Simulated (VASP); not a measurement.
# NaLiICl (P4/mmm) in VASP: single point with PBEsol

Aim: the single point of NaLiICl with PBEsol.

Program: VASP 6.6.1. These are calculated values, not measurements. Logs are shortened: lines on timing, memory, paths and dates and some standing lists are left out, and cuts for length are marked.

## (1) The cell of the first run

Symmetry: P4/mmm, No. 123, tetragonal system. The conventional cell has a = 4.092 Å, b = 4.092 Å, c = 6.215 Å, α = 90.00°, β = 90.00°, γ = 90.00°. Within 3.8 Å of Na (site symmetry 4/mmm) lie 4 Cl at 2.89 Å and 2 I at 3.11 Å. Li (site symmetry 4/mmm) has 4 I at 2.89 Å and 2 Cl at 3.11 Å within 3.8 Å. Within 3.8 Å of I (site symmetry 4/mmm) lie 4 Li at 2.89 Å and 2 Na at 3.11 Å. Within 3.8 Å of Cl (site symmetry 4/mmm) lie 4 Na at 2.89 Å and 2 Li at 3.11 Å.

## (2) Single point, PBEsol

The input, INCAR:

```
PREC = Accurate ; ENCUT = 880
EDIFF = 1E-6 ; ISMEAR = 0
SIGMA = 0.1 ; LREAL = Auto
LASPH = True ; NELM = 120
ALGO = Normal ; ISIF = 2
LWAVE = False ; LCHARG = False
GGA = PS ; ISYM = -1
NBANDS = 62 ; GGA_COMPAT = False
```

The input, KPOINTS:

```
explicit points
4
Reciprocal
  0.25000000   0.25000000   0.25000000 2
  0.25000000   0.25000000   0.75000000 2
  0.25000000   0.75000000   0.25000000 2
  0.25000000   0.75000000   0.75000000 2
```

The input, POSCAR:

```
NaLiICl
1.0
    0.0000000000      8.1832720000      0.0000000000
   -8.1832720000      0.0000000000      0.0000000000
    4.0916360000     -4.0916360000      6.2153440000
Na Li I Cl
4 4 4 4
Direct
    0.5000000000      0.5000000000      0.5000000000
    0.0000000000      0.5000000000      0.5000000000
    0.5000000000      0.0000000000      0.5000000000
    0.0000000000      0.0000000000      0.5000000000
    0.0000000000      0.5000000000      0.0000000000
    0.5000000000      0.5000000000      0.0000000000
    0.0000000000      0.0000000000      0.0000000000
    0.5000000000      0.0000000000      0.0000000000
    0.2500000000      0.2500000000      0.0000000000
    0.7500000000      0.2500000000      0.0000000000
    0.2500000000      0.7500000000      0.0000000000
    0.7500000000      0.7500000000      0.0000000000
    0.2500000000      0.7500000000      0.5000000000
    0.7500000000      0.7500000000      0.5000000000
    0.2500000000      0.2500000000      0.5000000000
    0.7500000000      0.2500000000      0.5000000000
```

Potentials or basis: VASP PAW PBE potentials, release 64 (Na_pv, Li_sv, I, Cl).

The run is started by

```bash
$ cat potpaw_PBE.64/Na_pv/POTCAR potpaw_PBE.64/Li_sv/POTCAR potpaw_PBE.64/I/POTCAR potpaw_PBE.64/Cl/POTCAR > POTCAR
$ mpirun -np 1 vasp_std > vasp.out
```

OUTCAR:

```text
PREC = Accurate
   ENCUT = 880
   EDIFF = 1E-6
   ISMEAR = 0
   LREAL = Auto
   LASPH = True
   NELM = 120
   ISIF = 2
   GGA = PS
   ISYM = -1

 ion  position               nearest neighbor table
   1  0.500  0.500  0.500-  12 3.11   9 3.11
   2  0.000  0.500  0.500-  11 3.11  10 3.11
   3  0.500  0.000  0.500-  10 3.11  11 3.11
   4  0.000  0.000  0.500-   9 3.11  12 3.11
   5  0.000  0.500  0.000-   9 2.89  10 2.89  11 2.89  12 2.89
   6  0.500  0.500  0.000-   9 2.89  10 2.89  11 2.89  12 2.89
   7  0.000  0.000  0.000-   9 2.89  10 2.89  11 2.89  12 2.89
   8  0.500  0.000  0.000-   9 2.89  10 2.89  11 2.89  12 2.89
   9  0.250  0.250  0.000-   5 2.89   6 2.89   7 2.89   8 2.89   1 3.11   4 3.11
  10  0.750  0.250  0.000-   5 2.89   6 2.89   7 2.89   8 2.89   2 3.11   3 3.11
  11  0.250  0.750  0.000-   5 2.89   6 2.89   7 2.89   8 2.89   3 3.11   2 3.11
  12  0.750  0.750  0.000-   5 2.89   6 2.89   7 2.89   8 2.89   4 3.11   1 3.11
  13  0.250  0.750  0.500-
  14  0.750  0.750  0.500-
  15  0.250  0.250  0.500-
  16  0.750  0.250  0.500-

IMPORTANT INFORMATION: All symmetrisations will be switched off!
NOSYMM: (Re-)initialisation of all symmetry stuff for point group C_1.

----------------------------------------------------------------------------------------

                                     Primitive cell

  volume of cell :     416.2164

  direct lattice vectors                    reciprocal lattice vectors
     0.000000000  8.183272000  0.000000000     0.000000000  0.122200509  0.080446070
    -8.183272000  0.000000000  0.000000000    -0.122200509  0.000000000  0.080446070
     4.091636000 -4.091636000  6.215344000     0.000000000  0.000000000  0.160892140

  length of vectors
     8.183272000  8.183272000  8.491965105     0.146302886  0.146302886  0.160892140

  position of ions in fractional coordinates (direct lattice)
     0.500000000  0.500000000  0.500000000
     0.000000000  0.500000000  0.500000000
     0.500000000  0.000000000  0.500000000
     0.000000000  0.000000000  0.500000000
     0.000000000  0.500000000  0.000000000
     0.500000000  0.500000000  0.000000000
[... 8 lines left out ...]
     0.250000000  0.250000000  0.500000000
     0.750000000  0.250000000  0.500000000

  ion indices of the primitive-cell ions
   primitive index   ion index
                 1           1
                 2           2
                 3           3
                 4           4
                 5           5
                 6           6
[... 8 lines left out ...]
                15          15
                16          16

----------------------------------------------------------------------------------------

[... 38 lines left out ...]
   POTIM  = 0.5000    time-step for ionic-motion
   TEBEG  =    0.0;   TEEND  =   0.0 temperature during run
   PSTRESS=    0.0 pullay stress
   NELECT =      96.0000    total number of electrons
   NUPDOWN=      -1.0000    fix difference up-down
   EMIN   =  10.00;   EMAX   =-10.00  energy-range for DOS
   EFERMI =   0.00;   METHOD = LEGACY
   ISMEAR =     0;   SIGMA  =   0.10  broadening in eV -4-tet -1-fermi 0-gaus
   EFERMI_NEDOS =   21; number of points for ismear=-14 and -15
   IALGO  =     38    algorithm
   IMIX   =      4    mixing-type and parameters
     AMIX     =   0.40;   BMIX     =  1.00
     AMIX_MAG =   1.60;   BMIX_MAG =  1.00
  volume/ion in A,a.u.               =      26.01       175.55
  Fermi-wavevector in a.u.,A,eV,Ry     =   1.003981  1.897249 13.714373  1.007978
  Thomas-Fermi vector in A             =   2.136568
   LORBIT       =      0    0 simple, 1 ext, 2 COOP (PROOUT), +10 PAW based schemes
   GGA     = PS    functional components
   LHFCALC =     F    Hartree Fock is set to
   AEXX    =    0.0000 exact exchange contribution
   IVDW    =     0    specifies the selected vdW correction
   LEPSILON=     F    determine dielectric tensor
   LRPA    =     F    only Hartree local field effects (RPA)
 non-spin polarized calculation
 Gauss-broadening in eV      SIGMA  =   0.10
  energy-cutoff  :      880.00
  volume of cell :      416.22
 maximum number of plane-waves:     24683
 NGX is ok and might be reduce to    80
   NGX = 39   NGY = 39   NGZ = 41

 number of electron      96.0000001 magnetization

 Free energy of the ion-electron system (eV)
  ---------------------------------------------------
  ext. energy  EPLUGINS =         0.00000000
  ---------------------------------------------------
  free energy    TOTEN  =       -51.80938300 eV

  energy without entropy =      -51.80938300  energy(sigma->0) =      -51.80938300

 E-fermi :   0.9207     XC(G=0):  -8.1032

 val. band max:        0.3395775861   @ k =   0.2500   0.7500   0.2500
 cond. band min:       5.4405136803   @ k =   0.2500   0.2500   0.7500
 fundamental gap:      5.1009360942
 Fermi energy:         0.9206528260

 k-point     1 :       0.2500    0.2500    0.2500
  band No.  band energies     occupation
      1     -43.7741      2.00000
      2     -43.7740      2.00000
      3     -43.7740      2.00000
      4     -43.7738      2.00000
      5     -21.0264      2.00000
      6     -21.0254      2.00000
[... 241 lines left out ...]
     59       7.5546      0.00000
     60       7.6008      0.00000
 [bands above 60 left out]

------------------------ aborting loop because EDIFF is reached ----------------------------------------

  FORCE on cell =-STRESS in cart. coord.  units (eV):
  Direction    XX          YY          ZZ          XY          YZ          ZX
  --------------------------------------------------------------------------------------
  -------------------------------------------------------------------------------------
  Total       -3.0222254     -3.0221877     -2.5303530      0.0651494      0.0335719     -0.0336142
  in kB      -11.6337117    -11.6335665     -9.7403047      0.2507852      0.1292310     -0.1293939
  external PRESSURE =     -11.0025276 kB  Pullay stress =       0.0000000 kB

 VOLUME and BASIS-vectors are now :
 -----------------------------------------------------------------------------
  energy-cutoff  :      880.00
  volume of cell :      416.22
      direct lattice vectors                 reciprocal lattice vectors
     0.000000000  8.183272000  0.000000000     0.000000000  0.122200509  0.080446070
    -8.183272000  0.000000000  0.000000000    -0.122200509  0.000000000  0.080446070
     4.091636000 -4.091636000  6.215344000     0.000000000  0.000000000  0.160892140

 POSITION                                       TOTAL-FORCE (eV/Angst)
 -----------------------------------------------------------------------------------
     -2.04582      2.04582      3.10767         0.000001      0.000003     -0.000000
     -2.04582     -2.04582      3.10767         0.000001     -0.000001      0.000002
      2.04582      2.04582      3.10767        -0.000001      0.000001     -0.000002
      2.04582     -2.04582      3.10767        -0.000001     -0.000000     -0.000001
     -4.09164      0.00000      0.00000         0.000001      0.000000      0.000001
     -4.09164      4.09164      0.00000        -0.000002      0.000002      0.000001
[... 8 lines left out ...]
      0.00000      0.00000      3.10767        -0.000001      0.000001     -0.000008
      0.00000      4.09164      3.10767        -0.000009     -0.000004      0.000007
 -----------------------------------------------------------------------------------
    total drift:                               -0.000005      0.000002      0.000004

  FREE ENERGIE OF THE ION-ELECTRON SYSTEM (eV)
  ---------------------------------------------------
  free  energy   TOTEN  =       -51.8093830025 eV

  energy  without entropy=      -51.8093830025  energy(sigma->0) =      -51.80938300
```

OSZICAR:

```text
N       E                     dE             d eps       ncg     rms          rms(c)
DAV:   1     0.106009077075E+04    0.10601E+04   -0.53027E+04   496   0.214E+03
DAV:   2     0.113460323452E+03   -0.94663E+03   -0.90224E+03   552   0.457E+02
DAV:   3    -0.395663141616E+02   -0.15303E+03   -0.15066E+03   666   0.173E+02
DAV:   4    -0.509693700997E+02   -0.11403E+02   -0.11325E+02   712   0.451E+01
DAV:   5    -0.526890445776E+02   -0.17197E+01   -0.17125E+01   960   0.132E+01    0.585E+00
DAV:   6    -0.518388826712E+02    0.85016E+00   -0.22552E+00   696   0.580E+00    0.406E+00
DAV:   7    -0.517902947983E+02    0.48588E-01   -0.94259E-01   704   0.317E+00    0.225E+00
DAV:   8    -0.518063635530E+02   -0.16069E-01   -0.13731E-01   664   0.118E+00    0.654E-01
DAV:   9    -0.518081367175E+02   -0.17732E-02   -0.21360E-02   688   0.598E-01    0.166E-01
DAV:  10    -0.518091035338E+02   -0.96682E-03   -0.38973E-03   776   0.211E-01    0.908E-02
DAV:  11    -0.518094091921E+02   -0.30566E-03   -0.97527E-04   688   0.112E-01    0.644E-02
DAV:  12    -0.518093811979E+02    0.27994E-04   -0.95823E-05   672   0.421E-02    0.258E-02
DAV:  13    -0.518093834565E+02   -0.22586E-05   -0.64756E-05   544   0.215E-02    0.915E-03
DAV:  14    -0.518093830025E+02    0.45398E-06   -0.28260E-06   496   0.778E-03
   1 F= -.51809383E+02 E0= -.51809383E+02  d E =-.614911E-16
```

Run time: 4.3 min. Hardware: 1 thread of AMD EPYC 9R45 (Zen 5), shared host; peak memory 1.1 GiB.

Results:

| Property | Result |
| --- | --- |
| Free energy | -51.8094 eV |
| Pressure | -1.1 GPa |
| Band gap on the k mesh | 5.10 eV |

Caveat: the PAW data sets were made with another functional, which shifts forces and pressure a little; spin-orbit coupling is left out, which moves the levels of the heavy elements; a shifted mesh leaves out Γ, where band edges can lie. A k mesh can miss the band edges.
